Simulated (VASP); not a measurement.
# Rb2SnHgTe4 (I-42m) in VASP: single point with PBEsol

Aim: the single point of Rb2SnHgTe4 with PBEsol.

Everything below comes from runs of VASP 6.6.1. Logs are shortened: lines on timing, memory, paths and dates and some standing lists are left out, and cuts for length are marked.

## Step 1: The cell of the first run

Symmetry: I-42m, No. 121, tetragonal system. The conventional cell has a = 8.766 Å, b = 8.766 Å, c = 7.353 Å, α = 90.00°, β = 90.00°, γ = 90.00°. Rb (site symmetry 222) has 2 Rb at 3.68 Å and 8 Te at 3.70 to 3.77 Å and 2 Sn at 4.38 Å and 2 Hg at 4.38 Å within 4.8 Å. Within 3.7 Å of Sn (site symmetry -42m) lie 4 Te at 2.77 Å and 2 Hg at 3.68 Å. Hg (site symmetry -42m) has 4 Te at 2.85 Å and 2 Sn at 3.68 Å within 3.8 Å. Within 3.8 Å of Te (site symmetry m) lie 1 Sn at 2.77 Å and 1 Hg at 2.85 Å and 4 Rb at 3.70 to 3.77 Å.

## Step 2: Single point, PBEsol

INCAR

```
PREC     = Accurate       # precision mode
ENCUT    = 500            # plane-wave cutoff, eV
EDIFF    = 1E-6           # SCF threshold, eV
ISMEAR   = 0              # smearing method
SIGMA    = 0.1            # smearing width, eV
LREAL    = False          # projectors in reciprocal space
LASPH    = True           # aspherical terms in the spheres
NELM     = 120            # most SCF steps
ALGO     = Normal         # electronic algorithm
ISIF     = 2              # what is computed and relaxed
LWAVE    = False          # write WAVECAR
LCHARG   = False          # write CHGCAR
GGA      = PS             # functional
NBANDS   = 44             # bands
GGA_COMPAT= False
```

KPOINTS

```
Automatic mesh
0
Gamma
  4 4 4
```

POSCAR

```
Rb2SnHgTe4
1.0
   -4.3830000000      4.3830000000      3.6765000000
    4.3830000000     -4.3830000000      3.6765000000
    4.3830000000      4.3830000000     -3.6765000000
Rb Sn Hg Te
2 1 1 4
Direct
    0.0000000000      0.5000000000      0.5000000000
    0.5000000000      0.0000000000      0.5000000000
    0.5000000000      0.5000000000      0.0000000000
    0.0000000000      0.0000000000      0.0000000000
    0.4297000000      0.4297000000      0.3422000000
    0.5703000000      0.9125000000      0.0000000000
    0.0875000000      0.0875000000      0.6578000000
    0.9125000000      0.5703000000      0.0000000000
```

Potentials or basis: VASP PAW PBE potentials, release 64 (Rb_sv, Sn_d, Hg, Te).

Run with:

```console
> cat potpaw_PBE.64/Rb_sv/POTCAR potpaw_PBE.64/Sn_d/POTCAR potpaw_PBE.64/Hg/POTCAR potpaw_PBE.64/Te/POTCAR > POTCAR
> mpirun -np 1 vasp_std > vasp.out
```

OUTCAR:

```text
PREC = Accurate
   ENCUT = 500
   EDIFF = 1E-6
   ISMEAR = 0
   LREAL = False
   LASPH = True
   NELM = 120
   ISIF = 2
   GGA = PS

 ion  position               nearest neighbor table
   1  0.000  0.500  0.500-   2 3.68   2 3.68   8 3.70   5 3.70   7 3.70   6 3.70   5 3.77   6 3.77
                             7 3.77   8 3.77   3 4.38   4 4.38   3 4.38   4 4.38
   2  0.500  0.000  0.500-   1 3.68   1 3.68   6 3.70   5 3.70   7 3.70   8 3.70   5 3.77   6 3.77
                             8 3.77   7 3.77   3 4.38   4 4.38   4 4.38   3 4.38
   3  0.500  0.500  0.000-   5 2.77   7 2.77   6 2.77   8 2.77   4 3.68   4 3.68   1 4.38   2 4.38
                             1 4.38   2 4.38
   4  0.000  0.000  0.000-   5 2.85   6 2.85   7 2.85   8 2.85   3 3.68   3 3.68   1 4.38   1 4.38
                             2 4.38   2 4.38
   5  0.430  0.430  0.342-   3 2.77   4 2.85   1 3.70   2 3.70   1 3.77   2 3.77
   6  0.570  0.913  0.000-   3 2.77   4 2.85   2 3.70   1 3.70   2 3.77   1 3.77
   7  0.087  0.087  0.658-   3 2.77   4 2.85   1 3.70   2 3.70   1 3.77   2 3.77
   8  0.913  0.570  0.000-   3 2.77   4 2.85   1 3.70   2 3.70   1 3.77   2 3.77

  LATTYP: Found a body centered tetragonal cell.
 ALAT       =     8.7660000000
 C/A-ratio  =     0.8388090349

  Lattice vectors:

 A1 = (  -4.3830000000,   4.3830000000,   3.6765000000)
 A2 = (   4.3830000000,  -4.3830000000,   3.6765000000)
 A3 = (   4.3830000000,   4.3830000000,  -3.6765000000)

Analysis of symmetry for initial positions (statically):
=====================================================================
 Subroutine PRICEL returns:
 Original cell was already a primitive cell.

 Routine SETGRP: Setting up the symmetry group for a
 body centered tetragonal supercell.

 Subroutine GETGRP returns: Found  8 space group operations
 (whereof  8 operations were pure point group operations)
 out of a pool of 16 trial point group operations.

The static configuration has the point symmetry D_2d.

Analysis of symmetry for dynamics (positions and initial velocities):
=====================================================================
 Subroutine PRICEL returns:
 Original cell was already a primitive cell.

 Routine SETGRP: Setting up the symmetry group for a
 body centered tetragonal supercell.

 Subroutine GETGRP returns: Found  8 space group operations
 (whereof  8 operations were pure point group operations)
 out of a pool of 16 trial point group operations.

The dynamic configuration has the point symmetry D_2d.

 Subroutine INISYM returns: Found  8 space group operations
 (whereof  8 operations are pure point group operations),
 and found     1 'primitive' translations

----------------------------------------------------------------------------------------

                                     Primitive cell

  volume of cell :     282.5124

  direct lattice vectors                    reciprocal lattice vectors
    -4.383000000  4.383000000  3.676500000     0.000000000  0.114077116  0.135998912
     4.383000000 -4.383000000  3.676500000     0.114077116  0.000000000  0.135998912
     4.383000000  4.383000000 -3.676500000     0.114077116  0.114077116  0.000000000

  length of vectors
     7.206804441  7.206804441  7.206804441     0.177508570  0.177508570  0.161329405

  position of ions in fractional coordinates (direct lattice)
     0.000000000  0.500000000  0.500000000
     0.500000000  0.000000000  0.500000000
     0.500000000  0.500000000  0.000000000
     0.000000000  0.000000000  0.000000000
     0.429700000  0.429700000  0.342200000
     0.570300000  0.912500000  0.000000000
     0.087500000  0.087500000  0.657800000
     0.912500000  0.570300000  0.000000000

  ion indices of the primitive-cell ions
   primitive index   ion index
                 1           1
                 2           2
                 3           3
                 4           4
                 5           5
                 6           6
                 7           7
                 8           8

----------------------------------------------------------------------------------------

 KPOINTS: Automatic mesh

Automatic generation of k-mesh.
 Grid dimensions read from file:
 generate k-points for:    4    4    4

 Generating k-lattice:

  Cartesian coordinates                     Fractional coordinates (reciprocal lattice)
     0.000000000  0.028519279  0.033999728     0.250000000  0.000000000  0.000000000
     0.028519279  0.000000000  0.033999728     0.000000000  0.250000000  0.000000000
     0.028519279  0.028519279  0.000000000     0.000000000  0.000000000  0.250000000

  Length of vectors
     0.044377143  0.044377143  0.040332351

  Shift w.r.t. Gamma in fractional coordinates (k-lattice)
     0.000000000  0.000000000  0.000000000

 Subroutine IBZKPT returns following result:
 ===========================================

 Found     13 irreducible k-points:

 Following reciprocal coordinates:
            Coordinates               Weight
  0.000000  0.000000  0.000000      1.000000
  0.250000  0.000000  0.000000      8.000000
  0.500000  0.000000  0.000000      4.000000
  0.250000  0.250000  0.000000      8.000000
  0.500000  0.250000  0.000000     16.000000
 -0.250000  0.250000  0.000000      4.000000
  0.500000  0.500000  0.000000      2.000000
  0.250000  0.250000  0.250000      2.000000
 -0.250000  0.250000  0.250000      4.000000
  0.500000  0.500000  0.250000      4.000000
 -0.250000  0.500000  0.250000      8.000000
 -0.250000 -0.250000  0.250000      2.000000
  0.500000  0.500000  0.500000      1.000000
   k-points           NKPTS =     13   k-points in BZ     NKDIM =     13   number of bands    NBANDS=     44
   number of dos      NEDOS =    301   number of ions     NIONS =      8
   total plane-waves  NPLWV = 157464
   dimension x,y,z NGX =    54 NGY =   54 NGZ =   54
   dimension x,y,z NGXF=   108 NGYF=  108 NGZF=  108
   ions per type =               2   1   1   4
   NGX,Y,Z   is equivalent  to a cutoff of  12.46, 12.46, 12.46 a.u.
   NGXF,Y,Z  is equivalent  to a cutoff of  24.91, 24.91, 24.91 a.u.
 SYSTEM =  unknown system
   PREC   = accura    normal or accurate (medium, high low for compatibility)
   ISTART =      0    job   : 0-new  1-cont  2-samecut
   ICHARG =      2    charge: 1-file 2-atom 10-const
   ISPIN  =      1    spin polarized calculation?
   LNONCOLLINEAR =      F non collinear calculations
   LSORBIT =      F    spin-orbit coupling
   LASPH  =      T    aspherical Exc in radial PAW
   ENCUT  =  500.0 eV  36.75 Ry    6.06 a.u.  13.14 13.14 13.14*2*pi/ulx,y,z
   NELM   =    120;   NELMIN=  2; NELMDL= -5     # of ELM steps
   EDIFF  = 0.1E-05   stopping-criterion for ELM
   LREAL  =      F    real-space projection
   EDIFFG = 0.1E-04   stopping-criterion for IOM
   NSW    =      0    number of steps for IOM
   IBRION =     -1    ionic relax: 0-MD 1-quasi-New 2-CG
   NFREE  =      0    steps in history (QN), initial steepest desc. (CG)
   ISIF   =      2    stress and relaxation
   ISYM   =      2    0-nonsym 1-usesym 2-fastsym
   POTIM  = 0.5000    time-step for ionic-motion
   TEBEG  =    0.0;   TEEND  =   0.0 temperature during run
   PSTRESS=    0.0 pullay stress
   NELECT =      68.0000    total number of electrons
   NUPDOWN=      -1.0000    fix difference up-down
   EMIN   =  10.00;   EMAX   =-10.00  energy-range for DOS
   EFERMI =   0.00;   METHOD = LEGACY
   ISMEAR =     0;   SIGMA  =   0.10  broadening in eV -4-tet -1-fermi 0-gaus
   EFERMI_NEDOS =   21; number of points for ismear=-14 and -15
   IALGO  =     38    algorithm
   IMIX   =      4    mixing-type and parameters
     AMIX     =   0.40;   BMIX     =  1.00
     AMIX_MAG =   1.60;   BMIX_MAG =  1.00
  volume/ion in A,a.u.               =      35.31       238.31
  Fermi-wavevector in a.u.,A,eV,Ry     =   1.018354  1.924409 14.109843  1.037044
  Thomas-Fermi vector in A             =   2.151806
   LORBIT       =      0    0 simple, 1 ext, 2 COOP (PROOUT), +10 PAW based schemes
   GGA     = PS    functional components
   LHFCALC =     F    Hartree Fock is set to
   AEXX    =    0.0000 exact exchange contribution
   IVDW    =     0    specifies the selected vdW correction
   LEPSILON=     F    determine dielectric tensor
   LRPA    =     F    only Hartree local field effects (RPA)
 non-spin polarized calculation
 Gauss-broadening in eV      SIGMA  =   0.10
  energy-cutoff  :      500.00
  volume of cell :      282.51
 maximum number of plane-waves:      7210
 NGX is ok and might be reduce to    54
   NGX = 27   NGY = 27   NGZ = 27

 number of electron      67.9999999 magnetization

 Free energy of the ion-electron system (eV)
  ---------------------------------------------------
  ext. energy  EPLUGINS =         0.00000000
  ---------------------------------------------------
  free energy    TOTEN  =       -25.32530232 eV

  energy without entropy =      -25.32529974  energy(sigma->0) =      -25.32530103

 E-fermi :   3.2609     XC(G=0):  -8.7924

 val. band max:        2.9767475739   @ k =  -0.2500   0.2500   0.0000
 cond. band min:       3.5174103866   @ k =   0.5000   0.5000   0.5000
 fundamental gap:      0.5406628128
 Fermi energy:         3.2608728965

 k-point     1 :       0.0000    0.0000    0.0000
  band No.  band energies     occupation
      1     -23.4478      2.00000
      2     -23.3767      2.00000
      3     -18.3740      2.00000
      4     -18.3740      2.00000
      5     -18.3686      2.00000
      6     -18.3325      2.00000
[... 36 lines left out ...]
     43       7.9765      0.00000
     44       8.7121      0.00000

 k-point     2 :       0.2500    0.0000    0.0000
  band No.  band energies     occupation
      1     -23.4375      2.00000
      2     -23.3872      2.00000
      3     -18.3740      2.00000
      4     -18.3740      2.00000
      5     -18.3686      2.00000
      6     -18.3324      2.00000
[... 509 lines left out ...]
 k-point    13 :       0.5000    0.5000    0.5000
  band No.  band energies     occupation
      1     -23.4474      2.00000
      2     -23.3769      2.00000
      3     -18.3740      2.00000
      4     -18.3740      2.00000
      5     -18.3686      2.00000
      6     -18.3325      2.00000
[... 36 lines left out ...]
     43       7.8446      0.00000
     44       7.9148      0.00000

------------------------ aborting loop because EDIFF is reached ----------------------------------------

  FORCE on cell =-STRESS in cart. coord.  units (eV):
  Direction    XX          YY          ZZ          XY          YZ          ZX
  --------------------------------------------------------------------------------------
  -------------------------------------------------------------------------------------
  Total        0.6901780      0.6901780      1.1092057      0.0000000      0.0000000      0.0000000
  in kB        3.9141203      3.9141203      6.2905000      0.0000000      0.0000000      0.0000000
  external PRESSURE =       4.7062468 kB  Pullay stress =       0.0000000 kB

 VOLUME and BASIS-vectors are now :
 -----------------------------------------------------------------------------
  energy-cutoff  :      500.00
  volume of cell :      282.51
      direct lattice vectors                 reciprocal lattice vectors
    -4.383000000  4.383000000  3.676500000     0.000000000  0.114077116  0.135998912
     4.383000000 -4.383000000  3.676500000     0.114077116  0.000000000  0.135998912
     4.383000000  4.383000000 -3.676500000     0.114077116  0.114077116  0.000000000

 POSITION                                       TOTAL-FORCE (eV/Angst)
 -----------------------------------------------------------------------------------
      4.38300      0.00000      0.00000         0.000000      0.000000      0.000000
      0.00000      4.38300      0.00000         0.000000      0.000000     -0.000000
      0.00000      0.00000      3.67650         0.000000      0.000000     -0.000000
      0.00000      0.00000      0.00000         0.000000      0.000000      0.000000
      1.49986      1.49986      1.90149         0.165972      0.165972      0.020756
      1.49986     -1.49986      5.45151         0.165972     -0.165972     -0.020756
      2.88314      2.88314     -1.77501        -0.165972     -0.165972      0.020756
     -1.49986      1.49986      5.45151        -0.165972      0.165972     -0.020756
 -----------------------------------------------------------------------------------
    total drift:                                0.000000      0.000000      0.000000

  FREE ENERGIE OF THE ION-ELECTRON SYSTEM (eV)
  ---------------------------------------------------
  free  energy   TOTEN  =       -25.3253023171 eV

  energy  without entropy=      -25.3252997448  energy(sigma->0) =      -25.32530103
```

Run time: 6.4 min. Hardware: 1 thread of Intel Xeon 8481C, shared host; peak memory 0.49 GiB.

Results:

| Item | Value |
| --- | --- |
| Free energy | -25.3253 eV |
| Pressure | 0.5 GPa |
| Largest force | 0.236 eV/Å |
| Band gap on the k mesh | 0.54 eV (least direct gap 0.91 eV) |

Forces on the atoms (eV/Å):
```
Rb   0.000  0.000  0.000
Rb   0.000  0.000  0.000
Sn   0.000  0.000  0.000
Hg   0.000  0.000  0.000
Te   0.166  0.166  0.021
Te   0.166 -0.166 -0.021
Te  -0.166 -0.166  0.021
Te  -0.166  0.166 -0.021
```

Caveat: the PAW data sets were made with another functional, which shifts forces and pressure a little; spin-orbit coupling is left out, which moves the levels of the heavy elements. A k mesh can miss the band edges.
